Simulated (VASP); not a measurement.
# LaRh3C (Pm-3m) in VASP: further runs

The runs below take LaRh3C through single point, with PBEsol, LDA, BLYP.

Everything below comes from runs of VASP 6.6.1. Logs are shortened: lines on timing, memory, paths and dates and some standing lists are left out, and cuts for length are marked.

## Step 1: The structure

Symmetry: Pm-3m, No. 221, cubic system. The conventional cell has a = 4.267 Å, b = 4.267 Å, c = 4.267 Å, α = 90.00°, β = 90.00°, γ = 90.00°. Around La (site symmetry m-3m) lie 12 Rh at 3.02 Å. Rh (site symmetry 4/mmm) has 2 C at 2.13 Å as nearest neighbours. Around C (site symmetry m-3m) lie 6 Rh at 2.13 Å.

The cell is a database's computed one.

## Step 2: Single point, PBEsol

The input, INCAR:

```
PREC     = Accurate       # precision mode
ENCUT    = 520            # plane-wave cutoff, eV
EDIFF    = 1E-6           # SCF threshold, eV
ISMEAR   = -1             # smearing method
SIGMA    = 0.1            # smearing width, eV
LREAL    = F              # projectors in reciprocal space
LASPH    = T              # aspherical terms in the spheres
NELM     = 100            # most SCF steps
ALGO     = Normal         # electronic algorithm
ISIF     = 2              # what is computed and relaxed
LWAVE    = F              # write WAVECAR
LCHARG   = F              # write CHGCAR
GGA      = PS             # functional
NBANDS   = 38             # bands
```

The input, KPOINTS:

```
Automatic mesh
0
Gamma
  5 5 5
```

The input, POSCAR:

```
LaRh3C
1.0
    4.2669450000      0.0000000000      0.0000000000
    0.0000000000      4.2669450000      0.0000000000
    0.0000000000      0.0000000000      4.2669450000
La Rh C
1 3 1
Direct
    0.5000000000      0.5000000000      0.5000000000
    0.5000000000      0.0000000000      0.0000000000
    0.0000000000      0.5000000000      0.0000000000
    0.0000000000      0.0000000000      0.5000000000
    0.0000000000      0.0000000000      0.0000000000
```

Potentials or basis: VASP PAW PBE potentials, release 64 (La, Rh_pv, C).

Launch:

```console
$ cat potpaw_PBE.64/La/POTCAR potpaw_PBE.64/Rh_pv/POTCAR potpaw_PBE.64/C/POTCAR > POTCAR
$ mpirun -np 1 vasp_std > vasp.out
```

OUTCAR:

```text
PREC = Accurate
   ENCUT = 520
   EDIFF = 1E-6
   ISMEAR = -1
   LREAL = F
   LASPH = T
   NELM = 100
   ISIF = 2
   GGA = PS

 ion  position               nearest neighbor table
   1  0.500  0.500  0.500-   2 3.02   3 3.02   4 3.02   2 3.02   3 3.02   2 3.02   4 3.02   2 3.02
                             3 3.02   4 3.02   3 3.02   4 3.02
   2  0.500  0.000  0.000-   5 2.13   5 2.13   4 3.02   1 3.02   1 3.02   4 3.02   1 3.02   3 3.02
                             1 3.02   3 3.02   4 3.02   3 3.02   4 3.02   3 3.02
   3  0.000  0.500  0.000-   5 2.13   5 2.13   4 3.02   1 3.02   1 3.02   4 3.02   2 3.02   4 3.02
                             2 3.02   4 3.02   1 3.02   2 3.02   1 3.02   2 3.02
   4  0.000  0.000  0.500-   5 2.13   5 2.13   3 3.02   1 3.02   2 3.02   3 3.02   2 3.02   1 3.02
                             3 3.02   3 3.02   1 3.02   2 3.02   2 3.02   1 3.02
   5  0.000  0.000  0.000-   2 2.13   3 2.13   4 2.13   4 2.13   3 2.13   2 2.13

  LATTYP: Found a simple cubic cell.
 ALAT       =     4.2669450000

  Lattice vectors:

 A1 = (   4.2669450000,   0.0000000000,   0.0000000000)
 A2 = (   0.0000000000,   4.2669450000,   0.0000000000)
 A3 = (   0.0000000000,   0.0000000000,   4.2669450000)

Analysis of symmetry for initial positions (statically):
=====================================================================
 Subroutine PRICEL returns:
 Original cell was already a primitive cell.

 Routine SETGRP: Setting up the symmetry group for a
 simple cubic supercell.

 Subroutine GETGRP returns: Found 48 space group operations
 (whereof 48 operations were pure point group operations)
 out of a pool of 48 trial point group operations.

The static configuration has the point symmetry O_h .

Analysis of symmetry for dynamics (positions and initial velocities):
=====================================================================
 Subroutine PRICEL returns:
 Original cell was already a primitive cell.

 Routine SETGRP: Setting up the symmetry group for a
 simple cubic supercell.

 Subroutine GETGRP returns: Found 48 space group operations
 (whereof 48 operations were pure point group operations)
 out of a pool of 48 trial point group operations.

The dynamic configuration has the point symmetry O_h .

 Subroutine INISYM returns: Found 48 space group operations
 (whereof 48 operations are pure point group operations),
 and found     1 'primitive' translations

----------------------------------------------------------------------------------------

                                     Primitive cell

  volume of cell :      77.6875

  direct lattice vectors                    reciprocal lattice vectors
     4.266945000  0.000000000  0.000000000     0.234359712  0.000000000  0.000000000
     0.000000000  4.266945000  0.000000000     0.000000000  0.234359712  0.000000000
     0.000000000  0.000000000  4.266945000     0.000000000  0.000000000  0.234359712

  length of vectors
     4.266945000  4.266945000  4.266945000     0.234359712  0.234359712  0.234359712

  position of ions in fractional coordinates (direct lattice)
     0.500000000  0.500000000  0.500000000
     0.500000000  0.000000000  0.000000000
     0.000000000  0.500000000  0.000000000
     0.000000000  0.000000000  0.500000000
     0.000000000  0.000000000  0.000000000

  ion indices of the primitive-cell ions
   primitive index   ion index
                 1           1
                 2           2
                 3           3
                 4           4
                 5           5

----------------------------------------------------------------------------------------

 KPOINTS: Automatic mesh

Automatic generation of k-mesh.
 Grid dimensions read from file:
 generate k-points for:    5    5    5

 Generating k-lattice:

  Cartesian coordinates                     Fractional coordinates (reciprocal lattice)
     0.046871942  0.000000000  0.000000000     0.200000000  0.000000000  0.000000000
     0.000000000  0.046871942  0.000000000     0.000000000  0.200000000  0.000000000
     0.000000000  0.000000000  0.046871942     0.000000000  0.000000000  0.200000000

  Length of vectors
     0.046871942  0.046871942  0.046871942

  Shift w.r.t. Gamma in fractional coordinates (k-lattice)
     0.000000000  0.000000000  0.000000000

 Subroutine IBZKPT returns following result:
 ===========================================

 Found     10 irreducible k-points:

 Following reciprocal coordinates:
            Coordinates               Weight
  0.000000  0.000000  0.000000      1.000000
  0.200000  0.000000  0.000000      6.000000
  0.400000  0.000000  0.000000      6.000000
  0.200000  0.200000  0.000000     12.000000
  0.400000  0.200000  0.000000     24.000000
  0.400000  0.400000  0.000000     12.000000
  0.200000  0.200000  0.200000      8.000000
  0.400000  0.200000  0.200000     24.000000
  0.400000  0.400000  0.200000     24.000000
  0.400000  0.400000  0.400000      8.000000
   k-points           NKPTS =     10   k-points in BZ     NKDIM =     10   number of bands    NBANDS=     38
   number of dos      NEDOS =    301   number of ions     NIONS =      5
   total plane-waves  NPLWV =  32768
   dimension x,y,z NGX =    32 NGY =   32 NGZ =   32
   dimension x,y,z NGXF=    64 NGYF=   64 NGZF=   64
   ions per type =               1   3   1
   NGX,Y,Z   is equivalent  to a cutoff of  12.47, 12.47, 12.47 a.u.
   NGXF,Y,Z  is equivalent  to a cutoff of  24.94, 24.94, 24.94 a.u.
 SYSTEM =  unknown system
   PREC   = accura    normal or accurate (medium, high low for compatibility)
   ISTART =      0    job   : 0-new  1-cont  2-samecut
   ICHARG =      2    charge: 1-file 2-atom 10-const
   ISPIN  =      1    spin polarized calculation?
   LNONCOLLINEAR =      F non collinear calculations
   LSORBIT =      F    spin-orbit coupling
   LASPH  =      T    aspherical Exc in radial PAW
   ENCUT  =  520.0 eV  38.22 Ry    6.18 a.u.   7.93  7.93  7.93*2*pi/ulx,y,z
   NELM   =    100;   NELMIN=  2; NELMDL= -5     # of ELM steps
   EDIFF  = 0.1E-05   stopping-criterion for ELM
   LREAL  =      F    real-space projection
   EDIFFG = 0.1E-04   stopping-criterion for IOM
   NSW    =      0    number of steps for IOM
   IBRION =     -1    ionic relax: 0-MD 1-quasi-New 2-CG
   NFREE  =      0    steps in history (QN), initial steepest desc. (CG)
   ISIF   =      2    stress and relaxation
   ISYM   =      2    0-nonsym 1-usesym 2-fastsym
   POTIM  = 0.5000    time-step for ionic-motion
   TEBEG  =    0.0;   TEEND  =   0.0 temperature during run
   PSTRESS=    0.0 pullay stress
   NELECT =      60.0000    total number of electrons
   NUPDOWN=      -1.0000    fix difference up-down
   EMIN   =  10.00;   EMAX   =-10.00  energy-range for DOS
   EFERMI =   0.00;   METHOD = LEGACY
   ISMEAR =    -1;   SIGMA  =   0.10  broadening in eV -4-tet -1-fermi 0-gaus
   EFERMI_NEDOS =   21; number of points for ismear=-14 and -15
   IALGO  =     38    algorithm
   IMIX   =      4    mixing-type and parameters
     AMIX     =   0.40;   BMIX     =  1.00
     AMIX_MAG =   1.60;   BMIX_MAG =  1.00
  volume/ion in A,a.u.               =      15.54       104.85
  Fermi-wavevector in a.u.,A,eV,Ry     =   1.502017  2.838401 30.695496  2.256055
  Thomas-Fermi vector in A             =   2.613312
   LORBIT       =      0    0 simple, 1 ext, 2 COOP (PROOUT), +10 PAW based schemes
   GGA     = PS    functional components
   LHFCALC =     F    Hartree Fock is set to
   AEXX    =    0.0000 exact exchange contribution
   IVDW    =     0    specifies the selected vdW correction
   LEPSILON=     F    determine dielectric tensor
   LRPA    =     F    only Hartree local field effects (RPA)
 non-spin polarized calculation
  energy-cutoff  :      520.00
  volume of cell :       77.69
 maximum number of plane-waves:      2103
 NGX is ok and might be reduce to    32
   NGX = 15   NGY = 15   NGZ = 15

 number of electron      59.9999974 magnetization

 Free energy of the ion-electron system (eV)
  ---------------------------------------------------
  ext. energy  EPLUGINS =         0.00000000
  ---------------------------------------------------
  free energy    TOTEN  =       -41.28138449 eV

  energy without entropy =      -41.24106227  energy(sigma->0) =      -41.26122338

 E-fermi :  10.5859     XC(G=0): -12.7284

 val. band max:       10.5488412061   @ k =   0.2000   0.0000   0.0000
 cond. band min:      10.8721926990   @ k =   0.4000   0.0000   0.0000
 fundamental gap:      0.3233514929
 Fermi energy:        10.5859393432

 k-point     1 :       0.0000    0.0000    0.0000
  band No.  band energies     occupation
      1     -36.0691      2.00000
      2     -36.0691      2.00000
      3     -36.0691      2.00000
      4     -35.5472      2.00000
      5     -35.5472      2.00000
      6     -35.5472      2.00000
[... 30 lines left out ...]
     37      13.7640      0.00000
     38      13.7640      0.00000

 k-point     2 :       0.2000    0.0000    0.0000
  band No.  band energies     occupation
      1     -36.0669      2.00000
      2     -36.0669      2.00000
      3     -36.0653      2.00000
      4     -35.5526      2.00000
      5     -35.5473      2.00000
      6     -35.5473      2.00000
[... 30 lines left out ...]
     37      13.7730      0.00000
     38      13.7744      0.00000

 k-point     3 :       0.4000    0.0000    0.0000
  band No.  band energies     occupation
      1     -36.0634      2.00000
      2     -36.0634      2.00000
      3     -36.0590      2.00000
      4     -35.5615      2.00000
      5     -35.5478      2.00000
      6     -35.5478      2.00000
[... 30 lines left out ...]
     37      13.7798      0.00000
[... 207 lines left out ...]
 k-point     9 :       0.4000    0.4000    0.2000
  band No.  band energies     occupation
      1     -36.1607      2.00000
      2     -36.0231      2.00000
      3     -35.9893      2.00000
      4     -35.6104      2.00000
      5     -35.5860      2.00000
      6     -35.5853      2.00000
[... 30 lines left out ...]
     37      13.8155      0.00000
     38      13.8676      0.00000

 k-point    10 :       0.4000    0.4000    0.4000
  band No.  band energies     occupation
      1     -36.1937      2.00000
      2     -35.9889      2.00000
      3     -35.9889      2.00000
      4     -35.6109      2.00000
      5     -35.6089      2.00000
      6     -35.6089      2.00000
[... 30 lines left out ...]
     37      13.7859      0.00000
     38      13.8346      0.00000

------------------------ aborting loop because EDIFF is reached ----------------------------------------

  FORCE on cell =-STRESS in cart. coord.  units (eV):
  Direction    XX          YY          ZZ          XY          YZ          ZX
  --------------------------------------------------------------------------------------
  -------------------------------------------------------------------------------------
  Total       -4.3693329     -4.3693329     -4.3693329     -0.0000000     -0.0000000      0.0000000
  in kB      -90.1103315    -90.1103315    -90.1103315     -0.0000000     -0.0000000      0.0000000
  external PRESSURE =     -90.1103315 kB  Pullay stress =       0.0000000 kB

 VOLUME and BASIS-vectors are now :
 -----------------------------------------------------------------------------
  energy-cutoff  :      520.00
  volume of cell :       77.69
      direct lattice vectors                 reciprocal lattice vectors
     4.266945000  0.000000000  0.000000000     0.234359712  0.000000000  0.000000000
     0.000000000  4.266945000  0.000000000     0.000000000  0.234359712  0.000000000
     0.000000000  0.000000000  4.266945000     0.000000000  0.000000000  0.234359712

 POSITION                                       TOTAL-FORCE (eV/Angst)
 -----------------------------------------------------------------------------------
      2.13347      2.13347      2.13347         0.000000      0.000000      0.000000
      2.13347      0.00000      0.00000         0.000000      0.000000      0.000000
      0.00000      2.13347      0.00000         0.000000      0.000000      0.000000
      0.00000      0.00000      2.13347         0.000000      0.000000      0.000000
      0.00000      0.00000      0.00000         0.000000      0.000000      0.000000
 -----------------------------------------------------------------------------------
    total drift:                                0.000000      0.000000     -0.000000

  FREE ENERGIE OF THE ION-ELECTRON SYSTEM (eV)
  ---------------------------------------------------
  free  energy   TOTEN  =       -41.2813844877 eV

  energy  without entropy=      -41.2410622731  energy(sigma->0) =      -41.26122338
```

Run time: 32 s. Hardware: 1 thread of AMD EPYC 7R43 (Zen 3), shared host; peak memory 0.16 GiB.

What came out:

```yaml
Free_energy: -41.2814 eV
Pressure: -9.0 GPa
Band_gap_on_the_k_mesh: none (metal or under the smearing width)
```

Levels at points of the mesh, in eV from the Fermi level:
```
           k point  band 26  band 27  band 28  band 29  band 30  band 31  band 32  band 33  band 34  band 35
(0.00, 0.00, 0.00)    -2.20    -1.67    -1.67    -0.23    -0.23    -0.23    -0.21     2.92     2.92     2.92
```

Caveat: the PAW data sets were made with another functional, which shifts forces and pressure a little. Spin-orbit coupling is left out, which matters for the levels of La.

[end of part 1 of 2]
